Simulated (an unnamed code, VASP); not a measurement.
**Ni4N: VASP beside the unnamed code**

Wanted: the spread between two codes on one cell, functional and k mesh. The cell is taken from a series of runs on this material, whose earlier steps may have relaxed or scaled it; both programs get it as it stands.

Calculated with the unnamed code; plane waves, with VASP 6.6.1 beside it; single point at RPBE, single point at LDA and single point at PBEsol.

## Step 1: Set-up

It takes space group Pm-3m (No. 221, cubic). Conventional cell: a = 3.715 Å, b = 3.715 Å, c = 3.715 Å, α = 90.00°, β = 90.00°, γ = 90.00°. Nearest to Ni lie 12 Ni at 2.63 Å. Ni has 2 N at 1.86 Å nearest. Nearest to N lie 6 Ni at 1.86 Å. Farther neighbours and most contacts between anions are not listed.

## Step 2: unnamed code: single point, RPBE

The unnamed code runs on its default PAW (the set named soft_2) files.

A single point gives forces, pressure and levels at one fixed geometry, so differences don't come from the geometry; what else differs is listed under the comparison.

Contents of input.yaml:

```yaml
crystal:
  lattice:
    - [3.715139, 0.0, 0.0]
    - [0.0, 3.715139, 0.0]
    - [0.0, 0.0, 3.715139]
  atoms:
    - { symbol: Ni, position: [0.0, 0.0, 0.0], spin: 0.7 }
    - { symbol: Ni, position: [0.5, 0.5, 0.0], spin: 0.2 }
    - { symbol: Ni, position: [0.5, 0.0, 0.5], spin: 0.2 }
    - { symbol: Ni, position: [0.0, 0.5, 0.5], spin: 0.2 }
    - { symbol: "N", position: [0.5, 0.5, 0.5] }
magnetization:
  spin_polarized: true
kpoints:
  mp_grid: { grid: [12, 12, 12] }
  band_path:
    path:
      - [0.0, 0.0, 0.0]
      - [0.0, 0.5, 0.0]
      - [0.5, 0.5, 0.0]
      - [0.0, 0.0, 0.0]
      - [0.5, 0.5, 0.5]
      - [0.0, 0.5, 0.0]
      - [0.5, 0.5, 0.5]
    npoints: 11
hamiltonian:
  xc: rpbe
scf:
  occupations: { method: fermi_dirac, width: 0.1 }
  lower_state_search: "off"
output:
  write_bands: true
  eigenstates:
    nscf_kmesh: { grid: [12, 12, 12] }
    top_band: c78
    exchange_couplings: { magnetic: [{ species: Ni }], moments: rigid }
checkpoint:
  read: ground.run
  write: this.run
  compress: false
  write_wavefunctions: false
  write_every: 100000
```

The run is started by

```
$ dft run input.yaml --threads 4 --pin off --max-ram 8192MiB --backend cpu --events-out ev --progress --plain --runs-dir out
```

Numbers of over 12 decimals in the logs are rounded to 6 here.

Output:

```text
Warning: checkpoint.read: spin seed differs: saved <digest>, current <digest>; the loaded state replaces the seed-built initial guess (but the starting_ns of a DFT+U solve that opens without the state's occupation matrices), so the run may converge into the producing seed's basin, or, where the symmetry group that follows from this deck's starting moments and starting_ns does not hold the saved magnetisation, lose th [...]
Warning: checkpoint.read: hamiltonian.xc differs: saved pbesol, current rpbe; the SCF iterates under this deck's functional from the saved state
Engine: dft, x86_64-unknown-linux-gnu
Pseudopotentials: kind: paw
Pseudopotential: Ni, paw, valence charge 18, recommended cutoff 420 eV (normal), Ni.paw
Pseudopotential: N, paw, valence charge 5, recommended cutoff 420 eV (normal), N.paw
Functional definition: RPBE
  parameter kappa = 0.804
  parameter beta = 0.066725
  exchange = rpbe_x(kappa = kappa, mu = beta*pi^2/3)
  correlation = pbe_c(beta = beta)
Crystal: 5 atoms, lattice volume = 51.277 Å³
Basis set: ecut = 420 eV, 1021 PW (Γ)
Bands: 47, of which v1, the nominal top of the filled ones, is band 39 counted from 1 (38 counted from 0)
Symmetry: 48 space group operations
Space group: Pm-3m (ITA 221), of the structure as read, at distance tolerance 3.7e-5 Å
Magnetic group: BNS 221.92 (UNI 1594), of the structure as read, at distance tolerance 3.7e-5 Å
k-points: 84 of 1728
Non-local potential: Ni, projectors of the file, l = 0: 3, l = 1: 2, l = 2: 3, l = 3: 1
Non-local potential: N, projectors of the file, l = 0: 2, l = 1: 2, l = 2: 1
PAW form: soft (Blöchl's): semilocal exchange-correlation on the pseudo side does not see the compensation charge
PAW frozen core: Ni, regenerated for the run's functional, and the local potential with it (the file was generated under x = pbe(κ = 0.804, μ = 0.219515), c = pbe(β = 0.066725))
PAW frozen core: N, regenerated for the run's functional, and the local potential with it (the file was generated under x = pbe(κ = 0.804, μ = 0.219515), c = pbe(β = 0.066725))
PAW one-centre angular grid: Ni, 590 points (default); XC on 64 Gauss nodes
PAW one-centre angular grid: N, 110 points (default); XC on 64 Gauss nodes
Initial density: read from a saved state, or passed on in memory by an earlier SCF of this step, an earlier step, the calling program or the single point that the run made first
Starting moments: Σ|m| = 1.3 μB on 4 of 5 sites; this step starts from the density that it was given
Initial wavefunctions: pseudopotential atomic-orbital guess
Functional: x = rpbe, c = pbe(β = 0.066725)
iter 1 solved again at ethr=3.05e-4 eV; its pass at ethr=3.10e-3 eV (dr2=2.35e-1 eV) is discarded
SCF iter   1: F=—  HF=-23764.007169 eV  |F-HF|=—  |Δ(HF+E_count)|=         —  Δρ=1.50e-2 (↑1.50e-2 ↓1.41e-2)  dr2=2.31e-1  dr2_m=4.98e-4  M=1.381 μB ∫|m|=1.491 μB  β_m=0.30  ethr=3.05e-4  ⟨swp⟩=1.2  Hψ=33885  notcnv=0
preconditioner: auto → Kerker (q_TF=auto, 2.920 Å⁻¹)  [metal: Δε(μ)=0.003 eV  Ē_g=8.535 eV  σ=0.100 eV  W_gap=0.01  n_scr=18 (ndim 8)  ℏωp=34.8 eV  f_vac=0.000  D(μ)=7.67/eV (n_scr^D=122)]
spin=Collinear: Kerker preconditioning applied to the charge; magnetization (m = ρ↑ − ρ↓) channel mixes plain (no charge-response kernel on spin).
SCF iter   2: F=—  HF=-23763.963369 eV  |F-HF|=—  |Δ(HF+E_count)|=   4.38e-2  Δρ=4.25e-3 (↑4.25e-3 ↓3.17e-3)  dr2=2.40e-2  dr2_m=5.98e-4  M=1.398 μB ∫|m|=1.513 μB  β_m=0.32  ethr=3.00e-4  ⟨swp⟩=2.0  Hψ=11975  notcnv=0
SCF iter   3: F=—  HF=-23763.959121 eV  |F-HF|=—  |Δ(HF+E_count)|=   4.25e-3  Δρ=2.74e-3 (↑2.74e-3 ↓2.70e-3)  dr2=1.07e-2  dr2_m=8.91e-4  M=1.406 μB ∫|m|=1.522 μB  β_m=0.44  ethr=3.12e-5  ⟨swp⟩=2.0  Hψ=8198  notcnv=0
SCF iter   4: F=—  HF=-23763.961217 eV  |F-HF|=—  |Δ(HF+E_count)|=   2.10e-3  Δρ=1.17e-2 (↑4.28e-3 ↓1.17e-2)  dr2=1.05e-1  dr2_m=7.14e-3  M=1.348 μB ∫|m|=1.470 μB  β_m=0.28  ethr=1.39e-5  ⟨swp⟩=2.1  Hψ=11771  notcnv=0  recentre
SCF iter   5: F=—  HF=-23763.957322 eV  |F-HF|=—  |Δ(HF+E_count)|=   3.90e-3  Δρ=6.94e-4 (↑6.94e-4 ↓6.59e-4)  dr2=2.82e-4  dr2_m=8.19e-5  M=1.400 μB ∫|m|=1.520 μB  β_m=0.52  ethr=1.39e-5  ⟨swp⟩=2.0  Hψ=9970  notcnv=0  defer=1
SCF iter   6: F=—  HF=-23763.957378 eV  |F-HF|=—  |Δ(HF+E_count)|=   5.60e-5  Δρ=9.70e-4 (↑2.25e-4 ↓9.70e-4)  dr2=4.49e-4  dr2_m=1.07e-4  M=1.409 μB ∫|m|=1.531 μB  β_m=0.52  ethr=3.66e-7  ⟨swp⟩=2.0  Hψ=12198  notcnv=0  defer=1
SCF iter   7: F=—  HF=-23763.957390 eV  |F-HF|=—  |Δ(HF+E_count)|=   1.18e-5  Δρ=5.12e-4 (↑2.29e-4 ↓5.12e-4)  dr2=1.43e-4  dr2_m=3.76e-5  M=1.412 μB ∫|m|=1.536 μB  β_m=0.76  ethr=3.66e-7  ⟨swp⟩=1.7  Hψ=9183  notcnv=0  defer=1
SCF iter   8: F=—  HF=-23763.957385 eV  |F-HF|=—  |Δ(HF+E_count)|=   4.70e-6  Δρ=2.24e-4 (↑1.54e-4 ↓2.24e-4)  dr2=3.85e-5  dr2_m=4.74e-6  M=1.414 μB ∫|m|=1.539 μB  β_m=0.88  ethr=1.86e-7  ⟨swp⟩=1.5  Hψ=8290  notcnv=0  defer=1
SCF iter   9: F=—  HF=-23763.957377 eV  |F-HF|=—  |Δ(HF+E_count)|=   8.14e-6  Δρ=9.61e-5 (↑2.44e-5 ↓9.61e-5)  dr2=3.50e-6  dr2_m=1.27e-6  M=1.418 μB ∫|m|=1.543 μB  β_m=0.94  ethr=4.99e-8  ⟨swp⟩=1.6  Hψ=8730  notcnv=0  defer=1
[...]
SCF iter  11: F=—  HF=-23763.957378 eV  |F-HF|=—  |Δ(HF+E_count)|=   3.95e-7  Δρ=1.36e-4 (↑3.80e-5 ↓1.36e-4)  dr2=1.27e-5  dr2_m=1.35e-6  M=1.421 μB ∫|m|=1.547 μB  β_m=0.98  ethr=2.52e-9  ⟨swp⟩=2.0  Hψ=9694  notcnv=0  defer=1  recentre
SCF iter  12: F=—  HF=-23763.957377 eV  |F-HF|=—  |Δ(HF+E_count)|=   3.76e-7  Δρ=3.66e-5 (↑1.31e-5 ↓3.66e-5)  dr2=1.01e-6  dr2_m=9.65e-8  M=1.422 μB ∫|m|=1.548 μB  β_m=0.99  ethr=2.52e-9  ⟨swp⟩=1.5  Hψ=7918  notcnv=0  defer=1
SCF iter  13: F=—  HF=-23763.957377 eV  |F-HF|=—  |Δ(HF+E_count)|=   1.51e-8  Δρ=1.77e-5 (↑1.15e-5 ↓1.77e-5)  dr2=2.91e-7  dr2_m=1.64e-8  M=1.422 μB ∫|m|=1.548 μB  β_m=0.80  ethr=1.31e-9  ⟨swp⟩=1.0  Hψ=7643  notcnv=0  defer=1
iter 14 met the thresholds in force, and the SCF goes on: an eigenvalue changes by 1.10 meV, over its tolerance of 0.50 meV (output.eigenvalues, Limitations)
SCF iter  14: F=-23763.957377 eV  HF=-23763.957377 eV  |F-HF|=4.45e-8  |Δ(HF+E_count)|=   1.88e-8  Δρ=7.26e-6 (↑3.70e-6 ↓7.26e-6)  dr2=4.68e-8  dr2_m=2.84e-9  M=1.422 μB ∫|m|=1.548 μB  β_m=0.90  ethr=1.30e-10  ⟨swp⟩=5.4  Hψ=18305  notcnv=0
iter 15 met the thresholds in force, and the SCF goes on: an eigenvalue changes by 0.57 meV, over its tolerance of 0.50 meV (output.eigenvalues, Limitations)
SCF iter  15: F=-23763.957377 eV  HF=-23763.957377 eV  |F-HF|=7.71e-9  |Δ(HF+E_count)|=   1.58e-9  Δρ=3.38e-6 (↑9.92e-7 ↓3.38e-6)  dr2=8.19e-9  dr2_m=7.09e-10  M=1.422 μB ∫|m|=1.548 μB  β_m=1.00  ethr=6.08e-11  ⟨swp⟩=1.1  Hψ=16225  notcnv=0
Mixer restart at iter 15: flushing history
SCF iter  16: F=-23763.957372 eV  HF=-23763.957378 eV  |F-HF|=5.70e-6  |Δ(HF+E_count)|=   2.00e-7  Δρ=8.71e-5 (↑3.01e-5 ↓8.71e-5)  dr2=6.01e-6  dr2_m=4.73e-7  M=1.422 μB ∫|m|=1.548 μB  β_m=1.00  ethr=1.06e-11  ⟨swp⟩=2.9  Hψ=14772  notcnv=0  κ⁻¹=1.0e0(r=1)
SCF iter  17: F=-23763.957377 eV  HF=-23763.957377 eV  |F-HF|=2.10e-9  |Δ(HF+E_count)|=   2.00e-7  Δρ=1.40e-6 (↑1.24e-6 ↓1.40e-6)  dr2=2.18e-9  dr2_m=3.88e-11  M=1.422 μB ∫|m|=1.548 μB  ethr=1.06e-11  ⟨swp⟩=1.4  Hψ=23969  notcnv=0
SCF 1 converged in 17 iterations: F = -23763.957377 eV  dr2 = 2.18e-9
  greatest PAW one-centre occupation: 1.001 electrons in one spin orbital (limit 2), on the Ni atom at site 0 (counted from 0), in its partial waves of l = 1
NSCF: frozen V_eff on 67 k-points
NSCF: frozen V_eff on 84 k-points
Exchange couplings: 0 of 7 parts done
Exchange couplings: 1 of 7 parts done
[...]
Exchange couplings: 6 of 7 parts done
SCF converged after 17 iterations
an eigenvalue changed by more than its tolerance at an iteration that met the thresholds in force, so the SCF went on 2 times, its first undamped step at iteration 15: the last check found none over its tolerance
Magnetization: 1.4219 μB (39.2110 up, 37.7890 down)
Absolute magnetization: 1.5483 μB (∫|ρ↑−ρ↓|, with the PAW one-centre terms)
Spin contamination: 0.0397 ħ² per cell (⟨S²⟩ above its minimum at these occupations)
Per-site moments (μB) at R_I (Å): [(0.684398, 1.083637), (0.246495, 0.76624741875), (0.246495, 0.76624741875), (0.246495, 0.76624741875), (0.027004, 0.76624741875)]
Free energy (F): -23763.957377 eV
Harris-Foulkes:  -23763.957377 eV  (|F-HF|=2.10e-9)
Internal energy: -23763.704898 eV  (E = F + TS)
E sigma→0 (E₀):  -23763.831138 eV
Entropy (-TS):   -0.252479 eV (-50.496 meV/atom)
Fermi energy:    16.926073 eV
--- Per-component energies (eV) ---
  E_band       = -1193.534459
  E_kinetic    = 1260.220502
  E_local      = -14623.338108  (includes V_loc(G=0)·N_el)
  E_nonlocal   = 2600.388959
  E_hartree    = 6107.759976
  E_xc         = -397.692367
  E_vxc        = -511.155345  (∫ρ·V_xc dr)
  E_paw        = -6677.876418  (= ΣΔE_a)
  E_vpaw       = -2135.179357  (= ΣTr[D̂ρ^β])
  E_aug_tail   = 0.002427  (compensation charges beyond the density's cutoff)
  E_ewald      = -12032.974198
  E_core_change = -0.195672  (= ΣΔE_core)
  E_smearing   = -0.252479  (= −TS)
  E_closure    = -0.000000  (closes the sum)
  Σ components = -23763.957377   (vs F -23763.957377, Δ=0.00e0)
--- Band table (eV; the first three rows and the last of 168) ---
  k-point 0 ↑: bands = [... 35 lower, 16.2760, 16.4304, 16.6468, 16.6468, 16.6468, 18.7982, 22.0126, 22.0126, ... 4 higher]
  k-point 1 ↑: bands = [... 35 lower, 16.2660, 16.4062, 16.5840, 16.5840, 16.6469, 18.8566, 21.5494, 22.1021, ... 4 higher]
  k-point 2 ↑: bands = [... 35 lower, 16.2293, 16.3446, 16.4136, 16.4136, 16.6471, 19.0190, 20.7835, 22.3457, ... 4 higher]
  k-point 83 ↓: bands = [... 35 lower, 16.5873, 16.5873, 16.5873, 17.0626, 17.0626, 18.7619, 18.7619, 18.7619, ... 4 higher]
```

Run time: 47 s. Hardware: 4 threads of Intel Xeon Platinum 8375C at 2.90GHz (Ice Lake), shared host; peak memory 1 GiB.

[end of part 1 of 3]

[Lines on the potential files, build, host, timing and source positions are cut from VASP's logs without a mark.]

[Logs are printed without paths, hosts, clocks, repeated set-up lines and the standing remarks that a program may print on its own settings, such as how far it seeks lower states.]

[Hosts, paths, dates, database ids (printed as entryN), source tags and the programs' standing remarks are cut or masked in the printed files.]
